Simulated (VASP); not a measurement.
# SrZn2Sb2 in VASP: work function with PBE

Aim: the work function of SrZn2Sb2 with PBE.

Program: VASP 6.6.1. These are calculated values, not measurements. Logs are shortened: lines on timing, memory, paths and dates and some standing lists are left out, and cuts for length are marked.

## (1) The cell of the first run

The cell holds a slab with vacuum, 10 atoms: a = 4.500 Å, b = 4.500 Å, c = 28.409 Å, α = 90.00°, β = 90.00°, γ = 120.00°.

## (2) Work function, PBE (the (0 0 1) slab of SrZn2Sb2, cut from the database cell, not relaxed)

INCAR

```
SYSTEM = SrZn2Sb2
PREC = Accurate ; ENCUT = 520
EDIFF = 1E-6 ; ISMEAR = 0
SIGMA = 0.05 ; LREAL = .FALSE.
LASPH = .TRUE. ; NELM = 80
ALGO = Normal ; ISIF = 2
LWAVE = .FALSE. ; LCHARG = .TRUE.
LDIPOL = .TRUE. ; IDIPOL = 3
DIPOL = 0.5 0.5 0.500 ; GGA = PE
LELF = .TRUE. ; LVHAR = .TRUE.
LVACPOTAV = .TRUE.
```

KPOINTS

```
Automatic mesh
0
G
  7 7 1
  0 0 0
```

POSCAR

```
SrZn2Sb2
1.0
    4.4999981307      0.0000000000      0.0000000000
   -2.2499990654      3.8971126981      0.0000000000
    0.0000000000      0.0000000000     28.4088648000
Zn Sb Sr
4 4 2
Direct
    0.3333333333      0.6666666666      0.2640021012
    0.6666666667      0.3333333334      0.4643925371
    0.3333333333      0.6666666666      0.5356074629
    0.6666666667      0.3333333334      0.7359978988
    0.6666666667      0.3333333334      0.2911897979
    0.3333333333      0.6666666666      0.4372048404
    0.6666666667      0.3333333334      0.5627951596
    0.3333333333      0.6666666666      0.7088102021
    0.0000000000      0.0000000000      0.3641973191
    0.0000000000      0.0000000000      0.6358026809
```

Potentials or basis: VASP PAW PBE potentials, release 64 (Zn, Sb, Sr_sv).

Run with:

```
> cat potpaw_PBE.64/Zn/POTCAR potpaw_PBE.64/Sb/POTCAR potpaw_PBE.64/Sr_sv/POTCAR > POTCAR
> mpirun -np 1 vasp_std > vasp.out
```

OUTCAR:

```text
SYSTEM = SrZn2Sb2
   PREC = Accurate
   ENCUT = 520
   EDIFF = 1E-6
   ISMEAR = 0
   LREAL = .FALSE.
   LASPH = .TRUE.
   NELM = 80
   ISIF = 2
   GGA = PE

 ion  position               nearest neighbor table
   1  0.333  0.667  0.264-   5 2.71   5 2.71   5 2.71   9 3.85   9 3.85   9 3.85
   2  0.667  0.333  0.464-   6 2.71   6 2.71   6 2.71   7 2.80   9 3.85   9 3.85   9 3.85
   3  0.333  0.667  0.536-   7 2.71   7 2.71   7 2.71   6 2.80  10 3.85  10 3.85  10 3.85
   4  0.667  0.333  0.736-   8 2.71   8 2.71   8 2.71  10 3.85  10 3.85  10 3.85
   5  0.667  0.333  0.291-   1 2.71   1 2.71   1 2.71   9 3.32   9 3.32   9 3.32
   6  0.333  0.667  0.437-   2 2.71   2 2.71   2 2.71   3 2.80   9 3.32   9 3.32   9 3.32
   7  0.667  0.333  0.563-   3 2.71   3 2.71   3 2.71   2 2.80  10 3.32  10 3.32  10 3.32
   8  0.333  0.667  0.709-   4 2.71   4 2.71   4 2.71  10 3.32  10 3.32  10 3.32
   9  0.000  0.000  0.364-   5 3.32   5 3.32   5 3.32   6 3.32   6 3.32   6 3.32   1 3.85   1 3.85
                             1 3.85   2 3.85   2 3.85   2 3.85
  10  0.000  0.000  0.636-   8 3.32   8 3.32   8 3.32   7 3.32   7 3.32   7 3.32   4 3.85   4 3.85
                             4 3.85   3 3.85   3 3.85   3 3.85

  LATTYP: Found a hexagonal cell.
 ALAT       =     4.4999981307
 C/A-ratio  =     6.3130836891

  Lattice vectors:

 A1 = (   4.4999981307,   0.0000000000,   0.0000000000)
 A2 = (  -2.2499990654,   3.8971126981,   0.0000000000)
 A3 = (   0.0000000000,   0.0000000000,  28.4088648000)

Analysis of symmetry for initial positions (statically):
=====================================================================
 Subroutine PRICEL returns:
 Original cell was already a primitive cell.

 Routine SETGRP: Setting up the symmetry group for a
 hexagonal supercell.

 Subroutine GETGRP returns: Found 12 space group operations
 (whereof 12 operations were pure point group operations)
 out of a pool of 24 trial point group operations.

The static configuration has the point symmetry D_3d.

Analysis of symmetry for dynamics (positions and initial velocities):
=====================================================================
 Subroutine PRICEL returns:
 Original cell was already a primitive cell.

 Routine SETGRP: Setting up the symmetry group for a
 hexagonal supercell.

 Subroutine GETGRP returns: Found 12 space group operations
 (whereof 12 operations were pure point group operations)
 out of a pool of 24 trial point group operations.

The dynamic configuration has the point symmetry D_3d.

 Subroutine INISYM returns: Found 12 space group operations
 (whereof 12 operations are pure point group operations),
[... 111 lines left out ...]
   EFERMI_NEDOS =   21; number of points for ismear=-14 and -15
   IALGO  =     38    algorithm
   IMIX   =      4    mixing-type and parameters
     AMIX     =   0.40;   BMIX     =  1.00
     AMIX_MAG =   1.60;   BMIX_MAG =  1.00
  volume/ion in A,a.u.               =      49.82       336.21
  Fermi-wavevector in a.u.,A,eV,Ry     =   0.918543  1.735794 11.479516  0.843721
  Thomas-Fermi vector in A             =   2.043636
   LORBIT       =      0    0 simple, 1 ext, 2 COOP (PROOUT), +10 PAW based schemes
   GGA     = PE    functional components
   LHFCALC =     F    Hartree Fock is set to
   AEXX    =    0.0000 exact exchange contribution
   IVDW    =     0    specifies the selected vdW correction
   LEPSILON=     F    determine dielectric tensor
   LRPA    =     F    only Hartree local field effects (RPA)
 non-spin polarized calculation
 Gauss-broadening in eV      SIGMA  =   0.05
  energy-cutoff  :      520.00
  volume of cell :      498.21
 maximum number of plane-waves:     13503
 NGX is ok and might be reduce to    36
   NGX = 17   NGY = 17   NGZ =105

 dipolmoment           0.000000      0.000000     -0.000000 electrons x Angstroem

 number of electron      87.9999976 magnetization

 dipolmoment           0.000000      0.000000      0.000000 electrons x Angstroem

 Free energy of the ion-electron system (eV)
  ---------------------------------------------------
  ext. energy  EPLUGINS =         0.00000000
  ---------------------------------------------------
  free energy    TOTEN  =       -28.13003045 eV

  energy without entropy =      -28.12887904  energy(sigma->0) =      -28.12945475

 E-fermi :   0.6390     XC(G=0):  -5.6075

 val. band max:        0.6389627558   @ k =   0.0000   0.0000   0.0000
 cond. band min:       0.6389632238   @ k =   0.0000   0.0000   0.0000
 fundamental gap:      0.0000004680
 Fermi energy:         0.6389629905

 k-point     1 :       0.0000    0.0000    0.0000
  band No.  band energies     occupation
      1     -35.2065      2.00000
      2     -35.2065      2.00000
      3     -17.3094      2.00000
      4     -17.3090      2.00000
      5     -17.1966      2.00000
      6     -17.1966      2.00000
[... 429 lines left out ...]
     51       3.9192      0.00000
     52       4.0090      0.00000

------------------------ aborting loop because EDIFF is reached ----------------------------------------

  FORCE on cell =-STRESS in cart. coord.  units (eV):
  Direction    XX          YY          ZZ          XY          YZ          ZX
  --------------------------------------------------------------------------------------
  -------------------------------------------------------------------------------------
  Total        1.5607631      1.5607631      0.6008629     -0.0000000      0.0000000      0.0000000
  in kB        5.0192449      5.0192449      1.9323099     -0.0000000      0.0000000      0.0000000
  external PRESSURE =       3.9902666 kB  Pullay stress =       0.0000000 kB

 VOLUME and BASIS-vectors are now :
 -----------------------------------------------------------------------------
  energy-cutoff  :      520.00
  volume of cell :      498.21
      direct lattice vectors                 reciprocal lattice vectors
     4.499998131  0.000000000  0.000000000     0.222222315  0.128300113  0.000000000
    -2.249999065  3.897112698  0.000000000     0.000000000  0.256600226  0.000000000
     0.000000000  0.000000000 28.408864800     0.000000000  0.000000000  0.035200280

 POSITION                                       TOTAL-FORCE (eV/Angst)
 -----------------------------------------------------------------------------------
     -0.00000      2.59808      7.50000         0.000000     -0.000000      0.747916
      2.25000      1.29904     13.19286         0.000000     -0.000000     -0.042921
     -0.00000      2.59808     15.21600        -0.000000     -0.000000      0.042921
      2.25000      1.29904     20.90886        -0.000000     -0.000000     -0.747916
      2.25000      1.29904      8.27237         0.000000      0.000000     -0.975559
     -0.00000      2.59808     12.42049        -0.000000      0.000000      0.017167
      2.25000      1.29904     15.98837         0.000000     -0.000000     -0.017167
     -0.00000      2.59808     20.13649         0.000000     -0.000000      0.975559
      0.00000      0.00000     10.34643         0.000000      0.000000      0.123944
      0.00000      0.00000     18.06243         0.000000      0.000000     -0.123944
 -----------------------------------------------------------------------------------
    total drift:                                0.000000      0.000000     -0.000000

  FREE ENERGIE OF THE ION-ELECTRON SYSTEM (eV)
  ---------------------------------------------------
  free  energy   TOTEN  =       -28.1300304503 eV

  energy  without entropy=      -28.1288790428  energy(sigma->0) =      -28.12945475

 vacuum level on the upper side and lower side of the slab         4.387         4.387
```

Run time: 7.7 min. Hardware: 1 thread of Intel Xeon Platinum 8488C (Sapphire Rapids), shared host; peak memory 0.7 GiB.

What came out:

```yaml
Free_energy: -28.1300 eV
Largest_force: 0.976 eV/Å
Band_gap_on_the_k_mesh: none (metal or under the smearing width)
Work_function_of_the_upper_face: 3.75 eV
Work_function_of_the_lower_face: 3.75 eV
```

Forces on the atoms (eV/Å):
```
Zn   0.000  0.000  0.748
Zn   0.000  0.000 -0.043
Zn   0.000  0.000  0.043
Zn   0.000  0.000 -0.748
Sb   0.000  0.000 -0.976
Sb   0.000  0.000  0.017
Sb   0.000  0.000 -0.017
Sb   0.000  0.000  0.976
Sr   0.000  0.000  0.124
Sr   0.000  0.000 -0.124
```

Levels at points of the mesh, in eV from the Fermi level:
```
           k point  band 41  band 42  band 43  band 44  band 45  band 46  band 47  band 48
(0.00, 0.00, 0.00)    -0.35    -0.35    -0.20     0.00     0.00     0.65     1.19     1.47
```
